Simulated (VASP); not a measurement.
# Sr8Cl15 (a cell with a defect) in VASP: single point with PBE0

Aim: the single point of Sr8Cl15 (a cell with a defect) with PBE0.

All numbers are computed with VASP 6.6.1; they aren't measurements. Logs are shortened: lines on timing, memory, paths and dates and some standing lists are left out, and cuts for length are marked.

### Step 1. The cell of the first run

The cell holds a defect, 23 atoms: a = 9.954 Å, b = 9.954 Å, c = 9.954 Å, α = 60.00°, β = 60.00°, γ = 60.00°.

### Step 2. Single point, PBE0

POSCAR reads:

```
Sr8Cl15
1.0
    0.0000000000      7.0387726672      7.0387726672
    7.0387726672      0.0000000000      7.0387726672
    7.0387726672      7.0387726672      0.0000000000
Sr Cl
8 15
Direct
    0.0021871505      0.0000124169     -0.0013885030
    0.0019002964      0.0002389670      0.4964960593
    0.0019924830      0.4980989270     -0.0011381750
    0.0140106373      0.4951668969      0.4943233454
    0.5001138759      0.0001006156     -0.0014145451
    0.4967975429      0.0128279546      0.4939602242
    0.4974685731      0.4954662306      0.0102438923
    0.4968395396      0.4950619928      0.4933680393
    0.1265117813      0.1241275362      0.1241496243
    0.3747860494      0.3735338140      0.8740055477
    0.1241734937      0.1232445972      0.6240639283
    0.3759369742      0.8753082176      0.3720175840
    0.1259500400      0.6254195660      0.1220457445
    0.3745288354      0.8769759397      0.8736954707
    0.1243790312      0.6268690228      0.6244180338
    0.8768328743      0.3742185093      0.3713751328
    0.6272930989      0.1242796807      0.1214795193
    0.8788976798      0.3725579852      0.8746923761
    0.6284471768      0.1228332174      0.6246009248
    0.8770441923      0.8759353481      0.3716268038
    0.6274157751      0.6262171787      0.1209291960
    0.8764959125      0.8743164653      0.8741941390
    0.6265191026      0.6236243812      0.6243222080
```

INCAR.step1 reads:

```
PREC     = Accurate       # precision mode
ENCUT    = 520            # plane-wave cutoff, eV
EDIFF    = 1E-5           # SCF threshold, eV
ISMEAR   = 0              # smearing method
SIGMA    = 0.01           # smearing width, eV
LREAL    = Auto         
LASPH    = True           # aspherical terms in the spheres
NELM     = 60             # most SCF steps
ALGO     = Normal         # electronic algorithm
ISIF     = 2              # what is computed and relaxed
LWAVE    = True           # write WAVECAR
NBANDS   = 110            # bands
GGA      = PE             # functional
NELECT   = 186.0        
LUSENCCL = False
```

INCAR.step2 reads:

```
PREC     = Accurate       # precision mode
ENCUT    = 520            # plane-wave cutoff, eV
EDIFF    = 1E-6           # SCF threshold, eV
ISMEAR   = 0              # smearing method
SIGMA    = 0.01           # smearing width, eV
LREAL    = Auto         
LASPH    = True           # aspherical terms in the spheres
NELM     = 60             # most SCF steps
ALGO     = Normal         # electronic algorithm
ISIF     = 2              # what is computed and relaxed
LWAVE    = False          # write WAVECAR
LCHARG   = True           # write CHGCAR
GGA      = PE             # functional
LHFCALC  = True           # exact exchange
AEXX     = 0.25           # exact-exchange fraction
PRECFOCK = Fast         
LELF     = True           # ELF
LVHAR    = True         
NBANDS   = 110            # bands
ISTART   = 1            
NELECT   = 186.0        
LUSENCCL = False
```

KPOINTS reads:

```
regular mesh
0
Gamma
  1 1 1
```

Potentials or basis: VASP PAW PBE potentials, release 64 (Sr_sv, Cl).

On the command line:

```console
cat potpaw_PBE.64/Sr_sv/POTCAR potpaw_PBE.64/Cl/POTCAR > POTCAR
cp INCAR.step1 INCAR
mpirun -np 1 vasp_gam > vasp.out
cp INCAR.step2 INCAR
mpirun -np 1 vasp_gam > vasp.out
```

OUTCAR:

```text
PREC = Accurate
   ENCUT = 520
   EDIFF = 1E-6
   ISMEAR = 0
   LREAL = Auto
   LASPH = True
   NELM = 60
   ISIF = 2
   GGA = PE
   LHFCALC = True
   AEXX = 0.25
   PRECFOCK = Fast
   ISTART = 1
   NELECT = 186.0

 ion  position               nearest neighbor table
   1  0.002  0.000  0.999-  14 3.03  18 3.03  20 3.03   9 3.04  11 3.04  13 3.04  17 3.05  22 3.05
                             2 4.96   5 4.96   3 4.96   6 4.97   4 4.98   7 4.98   7 4.98   4 4.98
   2  0.002  0.000  0.496-   9 3.03  11 3.03  15 3.03  19 3.04  16 3.04  20 3.04  12 3.04  22 3.07
                             3 4.95   1 4.96   5 4.96   4 4.98   6 4.98   8 4.98   8 4.98   6 4.98
   3  0.002  0.498  0.999-  16 3.03  10 3.03  18 3.03   9 3.04  15 3.04  13 3.04  21 3.04  22 3.06
                             2 4.95   5 4.96   1 4.96   7 4.98   8 4.98   4 4.98   4 4.98   7 4.98
   4  0.014  0.495  0.494-  11 3.03  15 3.03  13 3.03  18 3.09  20 3.10  16 3.10  23 3.15   8 4.80
                             6 4.80   7 4.82   1 4.98   2 4.98   3 4.98   3 4.98   2 4.98   1 4.98
   5  0.500  0.000  0.999-  12 3.04  10 3.04  14 3.04   9 3.04  21 3.04  19 3.04  17 3.04  22 3.06
                             1 4.96   3 4.96   2 4.96   7 4.98   6 4.98   8 4.98   6 4.98   8 4.98
   6  0.497  0.013  0.494-  19 3.03  17 3.03  11 3.03  14 3.09  20 3.09  12 3.09  23 3.16   8 4.80
                             4 4.80   7 4.81   1 4.97   5 4.98   2 4.98   2 4.98   5 4.98   1 4.98
   7  0.497  0.495  0.010-  17 3.02  21 3.02  13 3.02  10 3.10  18 3.10  14 3.10  23 3.14   8 4.80
                             6 4.81   4 4.82   3 4.98   5 4.98   1 4.98   1 4.98   5 4.98   3 4.98
   8  0.497  0.495  0.493-  19 3.03  21 3.03  15 3.03  16 3.09  12 3.09  10 3.09  23 3.16   6 4.80
                             4 4.80   7 4.80   3 4.98   5 4.98   2 4.98   2 4.98   5 4.98   3 4.98
   9  0.127  0.124  0.124-   2 3.03   5 3.04   3 3.04   1 3.04
  10  0.375  0.374  0.874-   3 3.03   5 3.04   8 3.09   7 3.10
  11  0.124  0.123  0.624-   4 3.03   2 3.03   6 3.03   1 3.04
  12  0.376  0.875  0.372-   5 3.04   2 3.04   8 3.09   6 3.09
  13  0.126  0.625  0.122-   7 3.02   4 3.03   3 3.04   1 3.04
  14  0.375  0.877  0.874-   1 3.03   5 3.04   6 3.09   7 3.10
  15  0.124  0.627  0.624-   4 3.03   8 3.03   2 3.03   3 3.04
  16  0.877  0.374  0.371-   3 3.03   2 3.04   8 3.09   4 3.10
  17  0.627  0.124  0.121-   7 3.02   6 3.03   5 3.04   1 3.05
  18  0.879  0.373  0.875-   1 3.03   3 3.03   4 3.09   7 3.10
  19  0.628  0.123  0.625-   8 3.03   6 3.03   2 3.04   5 3.04
  20  0.877  0.876  0.372-   1 3.03   2 3.04   6 3.09   4 3.10
  21  0.627  0.626  0.121-   7 3.02   8 3.03   5 3.04   3 3.04
  22  0.876  0.874  0.874-   1 3.05   3 3.06   5 3.06   2 3.07
  23  0.627  0.624  0.624-   7 3.14   4 3.15   8 3.16   6 3.16

  LATTYP: Found a face centered cubic cell.
 ALAT       =    14.0775453344

  Lattice vectors:

 A1 = (   0.0000000000,   7.0387726672,   7.0387726672)
 A2 = (   7.0387726672,   0.0000000000,   7.0387726672)
 A3 = (   7.0387726672,   7.0387726672,   0.0000000000)

Analysis of symmetry for initial positions (statically):
=====================================================================
 Subroutine PRICEL returns:
 Original cell was already a primitive cell.

 Routine SETGRP: Setting up the symmetry group for a
 face centered cubic supercell.

 Subroutine GETGRP returns: Found  1 space group operations
 (whereof  1 operations were pure point group operations)
 out of a pool of 48 trial point group operations.

The static configuration has the point symmetry C_1 .

Analysis of symmetry for dynamics (positions and initial velocities):
=====================================================================
 Subroutine PRICEL returns:
 Original cell was already a primitive cell.

 Routine SETGRP: Setting up the symmetry group for a
 face centered cubic supercell.

 Subroutine GETGRP returns: Found  1 space group operations
 (whereof  1 operations were pure point group operations)
 out of a pool of 48 trial point group operations.

The dynamic configuration has the point symmetry C_1 .

 Subroutine INISYM returns: Found  1 space group operations
 (whereof  1 operations are pure point group operations),
 and found     1 'primitive' translations

----------------------------------------------------------------------------------------

                                     Primitive cell

  volume of cell :     697.4624

  direct lattice vectors                    reciprocal lattice vectors
     0.000000000  7.038772667  7.038772667    -0.071035111  0.071035111  0.071035111
     7.038772667  0.000000000  7.038772667     0.071035111 -0.071035111  0.071035111
     7.038772667  7.038772667  0.000000000     0.071035111  0.071035111 -0.071035111

  length of vectors
     9.954327768  9.954327768  9.954327768     0.123036422  0.123036422  0.123036422

  position of ions in fractional coordinates (direct lattice)
     0.002187150  0.000012417  0.998611497
     0.001900296  0.000238967  0.496496059
     0.001992483  0.498098927  0.998861825
     0.014010637  0.495166897  0.494323345
     0.500113876  0.000100616  0.998585455
     0.496797543  0.012827955  0.493960224
[... 15 lines left out ...]
     0.876495912  0.874316465  0.874194139
     0.626519103  0.623624381  0.624322208

  ion indices of the primitive-cell ions
   primitive index   ion index
                 1           1
                 2           2
                 3           3
                 4           4
                 5           5
                 6           6
[... 15 lines left out ...]
                22          22
                23          23

----------------------------------------------------------------------------------------

 KPOINTS: regular mesh

Automatic generation of k-mesh.
 Grid dimensions read from file:
 generate k-points for:    1    1    1

 Generating k-lattice:

  Cartesian coordinates                     Fractional coordinates (reciprocal lattice)
    -0.071035111  0.071035111  0.071035111     1.000000000  0.000000000  0.000000000
     0.071035111 -0.071035111  0.071035111     0.000000000  1.000000000  0.000000000
     0.071035111  0.071035111 -0.071035111     0.000000000  0.000000000  1.000000000

  Length of vectors
     0.123036422  0.123036422  0.123036422

  Shift w.r.t. Gamma in fractional coordinates (k-lattice)
     0.000000000  0.000000000  0.000000000

 Subroutine IBZKPT returns following result:
 ===========================================

 Found      1 irreducible k-points:

 Following reciprocal coordinates:
            Coordinates               Weight
  0.000000  0.000000  0.000000      1.000000
   k-points           NKPTS =      1   k-points in BZ     NKDIM =      1   number of bands    NBANDS=    110
   number of dos      NEDOS =    301   number of ions     NIONS =     23
   total plane-waves  NPLWV = 512000
   dimension x,y,z NGX =    80 NGY =   80 NGZ =   80
   dimension x,y,z NGXF=   160 NGYF=  160 NGZF=  160
   ions per type =               8  15
   NGX,Y,Z   is equivalent  to a cutoff of  13.36, 13.36, 13.36 a.u.
   NGXF,Y,Z  is equivalent  to a cutoff of  26.72, 26.72, 26.72 a.u.
 SYSTEM =  unknown system
   PREC   = accura    normal or accurate (medium, high low for compatibility)
   ISTART =      1    job   : 0-new  1-cont  2-samecut
   ICHARG =      0    charge: 1-file 2-atom 10-const
   ISPIN  =      1    spin polarized calculation?
   LNONCOLLINEAR =      F non collinear calculations
   LSORBIT =      F    spin-orbit coupling
   LASPH  =      T    aspherical Exc in radial PAW
   ENCUT  =  520.0 eV  38.22 Ry    6.18 a.u.  18.51 18.51 18.51*2*pi/ulx,y,z
   NELM   =     60;   NELMIN=  2; NELMDL=  0     # of ELM steps
   EDIFF  = 0.1E-05   stopping-criterion for ELM
   LREAL  =      T    real-space projection
   EDIFFG = 0.1E-04   stopping-criterion for IOM
   NSW    =      0    number of steps for IOM
   IBRION =     -1    ionic relax: 0-MD 1-quasi-New 2-CG
   NFREE  =      0    steps in history (QN), initial steepest desc. (CG)
   ISIF   =      2    stress and relaxation
   ISYM   =      3    0-nonsym 1-usesym 2-fastsym
   POTIM  = 0.5000    time-step for ionic-motion
   TEBEG  =    0.0;   TEEND  =   0.0 temperature during run
   PSTRESS=    0.0 pullay stress
   NELECT =     186.0000    total number of electrons
   NUPDOWN=      -1.0000    fix difference up-down
   EMIN   =  10.00;   EMAX   =-10.00  energy-range for DOS
   EFERMI =   0.00;   METHOD = LEGACY
   ISMEAR =     0;   SIGMA  =   0.01  broadening in eV -4-tet -1-fermi 0-gaus
   EFERMI_NEDOS =   21; number of points for ismear=-14 and -15
   IALGO  =     38    algorithm
   IMIX   =      1    mixing-type and parameters
     AMIX     =   0.40;   BMIX     =  1.00
     AMIX_MAG =   1.60;   BMIX_MAG =  1.00
  volume/ion in A,a.u.               =      30.32       204.64
  Fermi-wavevector in a.u.,A,eV,Ry     =   1.053753  1.991305 15.107850  1.110396
  Thomas-Fermi vector in A             =   2.188887
   LORBIT       =      0    0 simple, 1 ext, 2 COOP (PROOUT), +10 PAW based schemes
   GGA     = PE    functional components
   LHFCALC =     T    Hartree Fock is set to
   PRECFOCK=fast      Normal, Fast or Accurate (Low or Medium for compatibility)
   ENCUT4O =  -1.0   cutoff for four orbital integrals eV
   NKREDX  =     1    reduce k-point grid by
   NKREDY  =     1    reduce k-point grid by
   NKREDZ  =     1    reduce k-point grid by
   AEXX    =    0.2500 exact exchange contribution
   HFSCREEN=    0.0000 screening length (either q_TF or 0.3 A-1)
   HFSCREENC=   0.0000 screening length for correlation (either q_TF or 0.3 A-1)
   ENCUTFOCK=  -1.0 apply spherical cutoff to Coloumb kernel
   IVDW    =     0    specifies the selected vdW correction
   LEPSILON=     F    determine dielectric tensor
   LRPA    =     F    only Hartree local field effects (RPA)
 non-spin polarized calculation
 Gauss-broadening in eV      SIGMA  =   0.01
  energy-cutoff  :      520.00
  volume of cell :      697.46
 maximum number of plane-waves:      9442
 NGX is ok and might be reduce to    80
  NGX = 40; NGY = 40; NGZ = 40

 number of electron     186.0000000 magnetization

 Free energy of the ion-electron system (eV)
  ---------------------------------------------------
  ext. energy  EPLUGINS =         0.00000000
  ---------------------------------------------------
  free energy    TOTEN  =      -113.73906610 eV

  energy without entropy =     -113.73906610  energy(sigma->0) =     -113.73906610

 E-fermi :   3.4350     XC(G=0):  -6.4272

 val. band max:        3.2826558880   @ k =   0.0000   0.0000   0.0000
 cond. band min:       5.8422214172   @ k =   0.0000   0.0000   0.0000
 fundamental gap:      2.5595655292
 Fermi energy:         3.4350213199

 k-point     1 :       0.0000    0.0000    0.0000
  band No.  band energies     occupation
      1     -36.7799      2.00000
      2     -36.7760      2.00000
      3     -36.7747      2.00000
      4     -36.7744      2.00000
      5     -36.6243      2.00000
      6     -36.6230      2.00000
[... 97 lines left out ...]
    104       7.3081      0.00000
    105       7.3092      0.00000
 [bands above 105 left out]

------------------------ aborting loop because EDIFF is reached ----------------------------------------

  FORCE on cell =-STRESS in cart. coord.  units (eV):
  Direction    XX          YY          ZZ          XY          YZ          ZX
  --------------------------------------------------------------------------------------
  -------------------------------------------------------------------------------------
  Total        4.1079878      4.0989053      4.1122601      0.0058930     -0.0047622      0.0023662
  in kB        9.4366732      9.4158094      9.4464874      0.0135371     -0.0109395      0.0054355
  external PRESSURE =       9.4329900 kB  Pullay stress =       0.0000000 kB

 VOLUME and BASIS-vectors are now :
 -----------------------------------------------------------------------------
  energy-cutoff  :      520.00
  volume of cell :      697.46
      direct lattice vectors                 reciprocal lattice vectors
     0.000000000  7.038772667  7.038772667    -0.071035111  0.071035111  0.071035111
     7.038772667  0.000000000  7.038772667     0.071035111 -0.071035111  0.071035111
     7.038772667  7.038772667  0.000000000     0.071035111  0.071035111 -0.071035111

 POSITION                                       TOTAL-FORCE (eV/Angst)
 -----------------------------------------------------------------------------------
      7.02909      7.04439      0.01548         0.005130     -0.001152     -0.008171
      3.49640      3.50810      0.01506        -0.001239      0.000552     -0.005440
     10.53677      7.04479      3.52003        -0.001077     -0.001418      0.002948
      6.96480      3.57805      3.58398        -0.011717      0.007106      0.014837
      7.02952     10.54900      3.52090         0.006116     -0.000569      0.000378
      3.56717      6.97372      3.58714         0.006093     -0.013120      0.011946
[... 15 lines left out ...]
     12.30737     12.32271     12.32357        -0.002835     -0.004048     -0.002671
      8.78401      8.80439      8.79948         0.002083     -0.000912      0.006004
 -----------------------------------------------------------------------------------
    total drift:                                0.001907     -0.001481     -0.000946

  FREE ENERGIE OF THE ION-ELECTRON SYSTEM (eV)
  ---------------------------------------------------
  free  energy   TOTEN  =      -113.7390660983 eV

  energy  without entropy=     -113.7390660983  energy(sigma->0) =     -113.73906610
```

Run time: 2.6 min. Hardware: 1 × NVIDIA H100 80GB with 1 thread of AMD EPYC 7R13 (Zen 3), shared host; peak memory 1.7 GiB.

What came out:

```
Free energy   : -113.7391 eV
Largest force : 0.062 eV/Å
```

Forces on the atoms (eV/Å):
```
Sr   0.005 -0.001 -0.008
Sr  -0.001  0.001 -0.005
Sr  -0.001 -0.001  0.003
Sr  -0.012  0.007  0.015
Sr   0.006 -0.001  0.000
Sr   0.006 -0.013  0.012
Sr   0.012  0.011 -0.012
Sr  -0.004 -0.008 -0.012
Cl  -0.005 -0.002  0.004
Cl  -0.006 -0.001 -0.013
Cl   0.002  0.005 -0.049
Cl  -0.001 -0.008  0.002
Cl   0.002 -0.059 -0.002
Cl   0.007  0.006  0.001
Cl   0.054  0.000 -0.001
Cl  -0.007  0.005  0.002
Cl  -0.062  0.002 -0.003
Cl   0.001  0.001  0.000
Cl   0.001  0.058 -0.002
Cl   0.000  0.002  0.008
Cl   0.001  0.000  0.057
Cl  -0.003 -0.004 -0.003
Cl   0.002 -0.001  0.006
```

Caveat: the k points lie up to 0.77 Å⁻¹ apart; the cell carries a net charge on a neutralising background, which shifts energy and pressure; the cell is charged against a uniform background, so pressure and absolute levels hang on convention; the PAW data sets were made with another functional, which shifts forces and pressure a little.
